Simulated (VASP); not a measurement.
# Shielding tensors and field gradients of LiCl, part 2 of 3

What are the shielding tensors of LiCl? The cell is of the wurtzite type, one of the forms listed for this formula. The start is a computed cell from the Materials Project.

VASP 6.6.1, plane waves and PAW; the level of theory is named at each step.

So far. Step 2 (Ground state): The cell has a gap of 5.52 eV on this mesh and a pressure of -2.7 GPa, which holds the misfit of the given cell and coordinates with this functional, and any error of cutoff, mesh and data sets.

## 3. Shielding tensors

This step: chemical shifts by linear response (GIPAW), LDA; plane waves and PAW (Cl, Li_sv) (VASP 6.6.1).

LCHIMAG computes the induced currents by linear response. It needs tightly converged orbitals and a cutoff well above the default; LEFG adds the field gradients at no cost.

Contents of INCAR:

```
SYSTEM = LiCl
PREC = Accurate
ENCUT = 700
EDIFF = 1E-09
NELM = 100
ISMEAR = 0
SIGMA = 0.01
LREAL = .FALSE.
ALGO = Normal
GGA = CA
NBANDS = 16
LWAVE = .FALSE.
LCHARG = .FALSE.
KPAR = 4
LCHIMAG = .TRUE.
LEFG = .TRUE.
DQ = 0.001
ICHIBARE = 1
LNMR_SYM_RED = .TRUE.
```

Contents of POSCAR:

```
LiCl
1.0
    3.9248822083      0.0000000000      0.0000000000
   -1.9624411042      3.3990476993      0.0000000000
    0.0000000000      0.0000000000      6.3571610000
Cl Li
2 2
Direct
    0.3333333333      0.6666666667      0.9989840000
    0.6666666667      0.3333333333      0.4989840000
    0.3333333333      0.6666666667      0.3760170000
    0.6666666667      0.3333333333      0.8760170000
```

Contents of KPOINTS:

```
Automatic mesh
0
Gamma
6 6 3
0 0 0
```

PAW data sets: Cl and Li_sv (LDA family, release 64).

Run with:

```bash
> mpirun -np 4 vasp_std
```

The program printed:

```text
[banner, memory and clock lines left out]
running    4 mpi-ranks, on    1 nodes
 distrk:  each k-point on    1 cores,    4 groups
 distr:  one band on    1 cores,    1 groups

 POSCAR found type information on POSCAR ClLi
 POSCAR found :  2 types and       4 ions
 LDA part: xc-table for (Slater(with rela. corr.)+CA(PZ))
 , standard interpolation
 POSCAR, INCAR and KPOINTS ok, starting setup
 FFT: planning ... GRIDC
 FFT: planning ... GRID_SOFT
 FFT: planning ... GRID
 WAVECAR not read
 entering main loop
       N       E                     dE             d eps       ncg     rms          rms(c)
DAV:   1     0.152063763972E+03    0.15206E+03   -0.10440E+04   448   0.146E+03
DAV:   2     0.773012765981E+00   -0.15129E+03   -0.14675E+03   568   0.285E+02
DAV:   3    -0.156455174763E+02   -0.16419E+02   -0.16372E+02   832   0.809E+01
DAV:   4    -0.162232562380E+02   -0.57774E+00   -0.57696E+00   672   0.168E+01
DAV:   5    -0.162553417009E+02   -0.32085E-01   -0.32083E-01   704   0.302E+00    0.316E+00
DAV:   6    -0.159908812952E+02    0.26446E+00   -0.47884E-01   592   0.330E+00    0.234E+00
DAV:   7    -0.159621341905E+02    0.28747E-01   -0.12231E-01   752   0.160E+00    0.125E+00
DAV:   8    -0.159631048522E+02   -0.97066E-03   -0.99456E-03   624   0.719E-01    0.158E-01
DAV:   9    -0.159632599686E+02   -0.15512E-03   -0.90788E-04   664   0.160E-01    0.671E-02
DAV:  10    -0.159634990081E+02   -0.23904E-03   -0.12520E-04   592   0.737E-02    0.749E-03
DAV:  11    -0.159635006009E+02   -0.15929E-05   -0.11639E-05   728   0.193E-02    0.438E-03
DAV:  12    -0.159635012486E+02   -0.64769E-06   -0.10671E-06   624   0.728E-03    0.826E-04
DAV:  13    -0.159635012514E+02   -0.27890E-08   -0.31097E-08   712   0.120E-03    0.231E-04
DAV:  14    -0.159635012521E+02   -0.69235E-09   -0.20957E-09   544   0.325E-04
ion   1
     0.0000000    -0.0000000    -0.0000000    -0.0354189    -0.0000000    -0.0000000
     0.0000382    -0.0000000    -0.0000000    -0.0354189    -0.0000000    -0.0000000
     0.0000526    -0.0000000    -0.0000000    -0.0354189    -0.0000000    -0.0000000
     0.0000724    -0.0000000    -0.0000000    -0.0354189    -0.0000000    -0.0000000
     0.0000997    -0.0000000    -0.0000000    -0.0354189    -0.0000000    -0.0000000

     0.0000000    -0.0000000    -0.0000000    -0.5623171    -0.0000000    -0.0000000
     0.0000382    -0.0000000    -0.0000000    -0.5623151    -0.0000000    -0.0000000
     0.0000526    -0.0000000    -0.0000000    -0.5623139    -0.0000000    -0.0000000
     0.0000724    -0.0000000    -0.0000000    -0.5623119    -0.0000000    -0.0000000
     0.0000997    -0.0000000    -0.0000000    -0.5623086    -0.0000000    -0.0000000

ion   2
     0.0000000    -0.0000000     0.0000000    -0.0354189    -0.0000000    -0.0000000
     0.0000382    -0.0000000     0.0000000    -0.0354189    -0.0000000    -0.0000000
     0.0000526    -0.0000000     0.0000000    -0.0354189    -0.0000000    -0.0000000
     0.0000724    -0.0000000     0.0000000    -0.0354189    -0.0000000    -0.0000000
     0.0000997    -0.0000000     0.0000000    -0.0354189    -0.0000000    -0.0000000

     0.0000000    -0.0000000     0.0000000    -0.5623171    -0.0000000    -0.0000000
     0.0000382    -0.0000000     0.0000000    -0.5623151    -0.0000000    -0.0000000
     0.0000526    -0.0000000     0.0000000    -0.5623139    -0.0000000    -0.0000000
     0.0000724    -0.0000000     0.0000000    -0.5623119    -0.0000000    -0.0000000
     0.0000997    -0.0000000     0.0000000    -0.5623086    -0.0000000    -0.0000000

ion   3
     0.0000000    -0.0000000     0.0000000    -0.0125497     0.0000000    -0.0000000
     0.0000222    -0.0000000     0.0000000    -0.0125497     0.0000000    -0.0000000
     0.0000306    -0.0000000     0.0000000    -0.0125497     0.0000000    -0.0000000
     0.0000422    -0.0000000     0.0000000    -0.0125497     0.0000000    -0.0000000
     0.0000581    -0.0000000     0.0000000    -0.0125497     0.0000000    -0.0000000

     0.0000000    -0.0000000     0.0000000    -0.0140526     0.0000000    -0.0000000
     0.0000222    -0.0000000     0.0000000    -0.0140526     0.0000000    -0.0000000
     0.0000306    -0.0000000     0.0000000    -0.0140526     0.0000000    -0.0000000
     0.0000422    -0.0000000     0.0000000    -0.0140526     0.0000000    -0.0000000
     0.0000581    -0.0000000     0.0000000    -0.0140526     0.0000000    -0.0000000

ion   4
     0.0000000    -0.0000000    -0.0000000    -0.0125497    -0.0000000    -0.0000000
     0.0000222    -0.0000000    -0.0000000    -0.0125497    -0.0000000    -0.0000000
     0.0000306    -0.0000000    -0.0000000    -0.0125497    -0.0000000    -0.0000000
     0.0000422    -0.0000000    -0.0000000    -0.0125497    -0.0000000    -0.0000000
     0.0000581    -0.0000000    -0.0000000    -0.0125497    -0.0000000    -0.0000000

     0.0000000    -0.0000000    -0.0000000    -0.0140526    -0.0000000    -0.0000000
     0.0000222    -0.0000000    -0.0000000    -0.0140526    -0.0000000    -0.0000000
     0.0000306    -0.0000000    -0.0000000    -0.0140526    -0.0000000    -0.0000000
     0.0000422    -0.0000000    -0.0000000    -0.0140526    -0.0000000    -0.0000000
     0.0000581    -0.0000000    -0.0000000    -0.0140526    -0.0000000    -0.0000000

   1 F= -.15963501E+02 E0= -.15963501E+02  d E =-.397722E-57
DAV:   1    -0.257613057880E+03   -0.25761E+03   -0.20865E-10   472   0.551E-05
DAV:   2    -0.257613057880E+03    0.68781E-11   -0.27879E-11   408   0.251E-05
BDIR= 1  IDIR= 2  IQ= -1
DAV:   1    -0.515203501868E+03   -0.51520E+03   -0.19501E-02  1064   0.803E-01
DAV:   2    -0.515203585969E+03   -0.84101E-04   -0.84101E-04  1104   0.206E-01
DAV:   3    -0.515203587424E+03   -0.14543E-05   -0.14544E-05  1392   0.250E-02
DAV:   4    -0.515203587441E+03   -0.17968E-07   -0.17955E-07  1136   0.265E-03
DAV:   5    -0.515203587442E+03   -0.31446E-09   -0.31988E-09  1272   0.342E-04
       N       E                     dE             d eps       ncg     rms
RMM:   1    -0.650085055278E+02   -0.65009E+02   -0.30867E+02  1509   0.836E+01
RMM:   2    -0.679099502410E+02   -0.29014E+01   -0.10677E+01  1711   0.161E+01
RMM:   3    -0.680473585711E+02   -0.13741E+00   -0.62319E-01  1707   0.488E+00
RMM:   4    -0.680617415371E+02   -0.14383E-01   -0.10559E-01  1786   0.194E+00
RMM:   5    -0.680625332611E+02   -0.79172E-03   -0.24424E-03  1768   0.282E-01
RMM:   6    -0.680625787722E+02   -0.45511E-04   -0.20168E-04  1837   0.654E-02
RMM:   7    -0.680625824074E+02   -0.36352E-05   -0.12734E-05  1805   0.170E-02
RMM:   8    -0.680625827089E+02   -0.30152E-06   -0.76999E-07  1758   0.383E-03
RMM:   9    -0.680625827230E+02   -0.14107E-07   -0.42826E-08  1527   0.926E-04
[...]
RLQ:   5    -0.214148981397E-01   -0.18476E-06   -0.52414E-07  1442   0.231E-03
RLQ:   6    -0.214149117004E-01   -0.13561E-07   -0.58209E-08  1392   0.675E-04
RLQ:   7    -0.214149126461E-01   -0.94572E-09   -0.20208E-09  1213   0.170E-04
BDIR= 3  IDIR= 1  IQ= -1
DAV:   1    -0.515220330946E+03   -0.51522E+03   -0.19522E-02  1048   0.803E-01
DAV:   2    -0.515220415257E+03   -0.84311E-04   -0.84311E-04  1112   0.208E-01
DAV:   3    -0.515220416711E+03   -0.14539E-05   -0.14539E-05  1392   0.245E-02
DAV:   4    -0.515220416731E+03   -0.20002E-07   -0.20012E-07  1128   0.277E-03
DAV:   5    -0.515220416731E+03   -0.39529E-09   -0.37488E-09  1304   0.360E-04
       N       E                     dE             d eps       ncg     rms
RMM:   1    -0.651202710602E+02   -0.65120E+02   -0.30810E+02  1523   0.837E+01
RMM:   2    -0.678980213233E+02   -0.27778E+01   -0.10332E+01  1757   0.163E+01
RMM:   3    -0.680442672585E+02   -0.14625E+00   -0.62001E-01  1736   0.505E+00
RMM:   4    -0.680607006569E+02   -0.16433E-01   -0.11131E-01  1830   0.202E+00
RMM:   5    -0.680615956767E+02   -0.89502E-03   -0.19362E-03  1792   0.281E-01
RMM:   6    -0.680616390420E+02   -0.43365E-04   -0.19820E-04  1850   0.678E-02
RMM:   7    -0.680616430625E+02   -0.40205E-05   -0.15753E-05  1813   0.187E-02
RMM:   8    -0.680616434085E+02   -0.34606E-06   -0.74323E-07  1761   0.376E-03
RMM:   9    -0.680616434207E+02   -0.12200E-07   -0.30787E-08  1580   0.914E-04
RMM:  10    -0.680616434216E+02   -0.89986E-09   -0.43367E-09  1490   0.286E-04
BDIR= 3  IDIR= 1  IQ=  0
DAV:   1    -0.515226105458E+03   -0.51523E+03   -0.30015E-10  1024   0.131E-04
DAV:   2    -0.515226105458E+03   -0.75033E-11   -0.59294E-11   872   0.587E-05
       N       E                     dE             d eps       ncg     rms
RMM:   1    -0.651353702640E+02   -0.65135E+02   -0.30815E+02  1522   0.837E+01
RMM:   2    -0.679172082191E+02   -0.27818E+01   -0.10346E+01  1757   0.163E+01
RMM:   3    -0.680634794720E+02   -0.14627E+00   -0.62028E-01  1733   0.505E+00
RMM:   4    -0.680799194761E+02   -0.16440E-01   -0.11131E-01  1821   0.202E+00
RMM:   5    -0.680808109333E+02   -0.89146E-03   -0.19052E-03  1777   0.280E-01
RMM:   6    -0.680808569934E+02   -0.46060E-04   -0.20689E-04  1842   0.682E-02
RMM:   7    -0.680808611607E+02   -0.41673E-05   -0.16015E-05  1802   0.187E-02
RMM:   8    -0.680808615006E+02   -0.33993E-06   -0.70172E-07  1734   0.366E-03
RMM:   9    -0.680808615120E+02   -0.11437E-07   -0.33037E-08  1557   0.918E-04
RMM:  10    -0.680808615129E+02   -0.90493E-09   -0.42766E-09  1471   0.284E-04
BDIR= 3  IDIR= 1  IQ=  1
DAV:   1    -0.515231708031E+03   -0.51523E+03   -0.19509E-02  1032   0.803E-01
DAV:   2    -0.515231792838E+03   -0.84807E-04   -0.84807E-04  1120   0.209E-01
DAV:   3    -0.515231794293E+03   -0.14550E-05   -0.14550E-05  1384   0.245E-02
DAV:   4    -0.515231794314E+03   -0.20423E-07   -0.20441E-07  1120   0.279E-03
DAV:   5    -0.515231794314E+03   -0.43644E-09   -0.38358E-09  1304   0.362E-04
       N       E                     dE             d eps       ncg     rms
RMM:   1    -0.651497000472E+02   -0.65150E+02   -0.30819E+02  1522   0.837E+01
RMM:   2    -0.679355499211E+02   -0.27858E+01   -0.10361E+01  1757   0.163E+01
RMM:   3    -0.680821834205E+02   -0.14663E+00   -0.62404E-01  1738   0.505E+00
RMM:   4    -0.680982970436E+02   -0.16114E-01   -0.11018E-01  1827   0.201E+00
RMM:   5    -0.680991757520E+02   -0.87871E-03   -0.18950E-03  1794   0.280E-01
RMM:   6    -0.680992213242E+02   -0.45572E-04   -0.20646E-04  1845   0.682E-02
RMM:   7    -0.680992254612E+02   -0.41369E-05   -0.15948E-05  1819   0.188E-02
RMM:   8    -0.680992257981E+02   -0.33695E-06   -0.68263E-07  1757   0.365E-03
RMM:   9    -0.680992258093E+02   -0.11186E-07   -0.32653E-08  1583   0.913E-04
RMM:  10    -0.680992258102E+02   -0.87958E-09   -0.41982E-09  1487   0.282E-04
BDIR= 3  IDIR= 2  IQ= -1
DAV:   1    -0.515203501868E+03   -0.51520E+03   -0.19501E-02  1064   0.803E-01
DAV:   2    -0.515203585969E+03   -0.84101E-04   -0.84101E-04  1104   0.206E-01
DAV:   3    -0.515203587424E+03   -0.14544E-05   -0.14544E-05  1392   0.250E-02
DAV:   4    -0.515203587441E+03   -0.17922E-07   -0.17955E-07  1136   0.265E-03
DAV:   5    -0.515203587442E+03   -0.35971E-09   -0.32018E-09  1272   0.342E-04
       N       E                     dE             d eps       ncg     rms
RMM:   1    -0.651642461217E+02   -0.65164E+02   -0.30844E+02  1504   0.837E+01
RMM:   2    -0.679227827826E+02   -0.27585E+01   -0.10306E+01  1724   0.164E+01
RMM:   3    -0.680677582744E+02   -0.14498E+00   -0.60040E-01  1678   0.498E+00
RMM:   4    -0.680834449176E+02   -0.15687E-01   -0.11049E-01  1778   0.201E+00
RMM:   5    -0.680843244899E+02   -0.87957E-03   -0.19066E-03  1723   0.278E-01
RMM:   6    -0.680843704911E+02   -0.46001E-04   -0.21294E-04  1804   0.698E-02
RMM:   7    -0.680843743878E+02   -0.38968E-05   -0.11944E-05  1708   0.169E-02
RMM:   8    -0.680843746787E+02   -0.29084E-06   -0.90979E-07  1691   0.408E-03
RMM:   9    -0.680843746923E+02   -0.13581E-07   -0.31559E-08  1449   0.888E-04
RMM:  10    -0.680843746931E+02   -0.87482E-09   -0.42317E-09  1397   0.288E-04
BDIR= 3  IDIR= 2  IQ=  0
DAV:   1    -0.515226105458E+03   -0.51523E+03   -0.30025E-10  1024   0.131E-04
DAV:   2    -0.515226105458E+03   -0.22737E-11   -0.60965E-11   872   0.587E-05
       N       E                     dE             d eps       ncg     rms
RMM:   1    -0.651613211169E+02   -0.65161E+02   -0.30840E+02  1505   0.837E+01
RMM:   2    -0.679194220584E+02   -0.27581E+01   -0.10301E+01  1724   0.164E+01
RMM:   3    -0.680642539009E+02   -0.14483E+00   -0.60021E-01  1679   0.498E+00
RMM:   4    -0.680799327409E+02   -0.15679E-01   -0.11044E-01  1776   0.201E+00
RMM:   5    -0.680808114885E+02   -0.87875E-03   -0.19037E-03  1720   0.278E-01
RMM:   6    -0.680808573039E+02   -0.45815E-04   -0.21225E-04  1796   0.697E-02
RMM:   7    -0.680808611881E+02   -0.38842E-05   -0.11919E-05  1708   0.169E-02
RMM:   8    -0.680808614779E+02   -0.28979E-06   -0.90595E-07  1677   0.406E-03
RMM:   9    -0.680808614914E+02   -0.13504E-07   -0.31288E-08  1445   0.884E-04
RMM:  10    -0.680808614923E+02   -0.86516E-09   -0.41980E-09  1390   0.286E-04
BDIR= 3  IDIR= 2  IQ=  1
DAV:   1    -0.515248537507E+03   -0.51525E+03   -0.19483E-02  1040   0.803E-01
DAV:   2    -0.515248622146E+03   -0.84639E-04   -0.84639E-04  1128   0.207E-01
DAV:   3    -0.515248623591E+03   -0.14454E-05   -0.14454E-05  1376   0.248E-02
DAV:   4    -0.515248623609E+03   -0.17651E-07   -0.17683E-07  1152   0.263E-03
DAV:   5    -0.515248623609E+03   -0.38347E-09   -0.32024E-09  1256   0.340E-04
       N       E                     dE             d eps       ncg     rms
RMM:   1    -0.651575781111E+02   -0.65158E+02   -0.30837E+02  1503   0.837E+01
RMM:   2    -0.679152037821E+02   -0.27576E+01   -0.10295E+01  1724   0.164E+01
RMM:   3    -0.680598766622E+02   -0.14467E+00   -0.60002E-01  1679   0.498E+00
RMM:   4    -0.680755485092E+02   -0.15672E-01   -0.11039E-01  1779   0.201E+00
RMM:   5    -0.680764264221E+02   -0.87791E-03   -0.19004E-03  1720   0.278E-01
RMM:   6    -0.680764720636E+02   -0.45641E-04   -0.21162E-04  1804   0.697E-02
RMM:   7    -0.680764759359E+02   -0.38724E-05   -0.11894E-05  1709   0.169E-02
RMM:   8    -0.680764762248E+02   -0.28885E-06   -0.90256E-07  1696   0.406E-03
RMM:   9    -0.680764762382E+02   -0.13439E-07   -0.31055E-08  1447   0.882E-04
RMM:  10    -0.680764762391E+02   -0.85734E-09   -0.41594E-09  1398   0.286E-04
       N       E                     dE             d eps       ncg     rms
RLQ:   1    -0.202352066826E-01   -0.20235E-01   -0.28531E-02  1388   0.648E-01
RLQ:   2    -0.213082850257E-01   -0.10731E-02   -0.44120E-03  1624   0.175E-01
RLQ:   3    -0.213560653258E-01   -0.47780E-04   -0.14501E-04  1553   0.340E-02
RLQ:   4    -0.213591777851E-01   -0.31125E-05   -0.10841E-05  1515   0.894E-03
RLQ:   5    -0.213593557621E-01   -0.17798E-06   -0.47055E-07  1277   0.195E-03
RLQ:   6    -0.213593662141E-01   -0.10452E-07   -0.43107E-08  1189   0.532E-04
RLQ:   7    -0.213593669008E-01   -0.68669E-09   -0.18280E-09   983   0.141E-04
```

Run time: 7.2 min. Hardware: 4 MPI ranks of Intel Xeon Platinum 8488C (Sapphire Rapids), shared host; peak memory 1.6 GiB.

(Continued in part 3 of 3.)

[Lines on the potential files, build, host, timing and source positions are cut from VASP's logs without a mark.]

[Logs are printed without paths, hosts, clocks, repeated set-up lines and the standing remarks that a program may print on its own settings, such as how far it seeks lower states.]

[Hosts, paths, dates, database ids (printed as entryN), source tags and the programs' standing remarks are cut or masked in the printed files.]
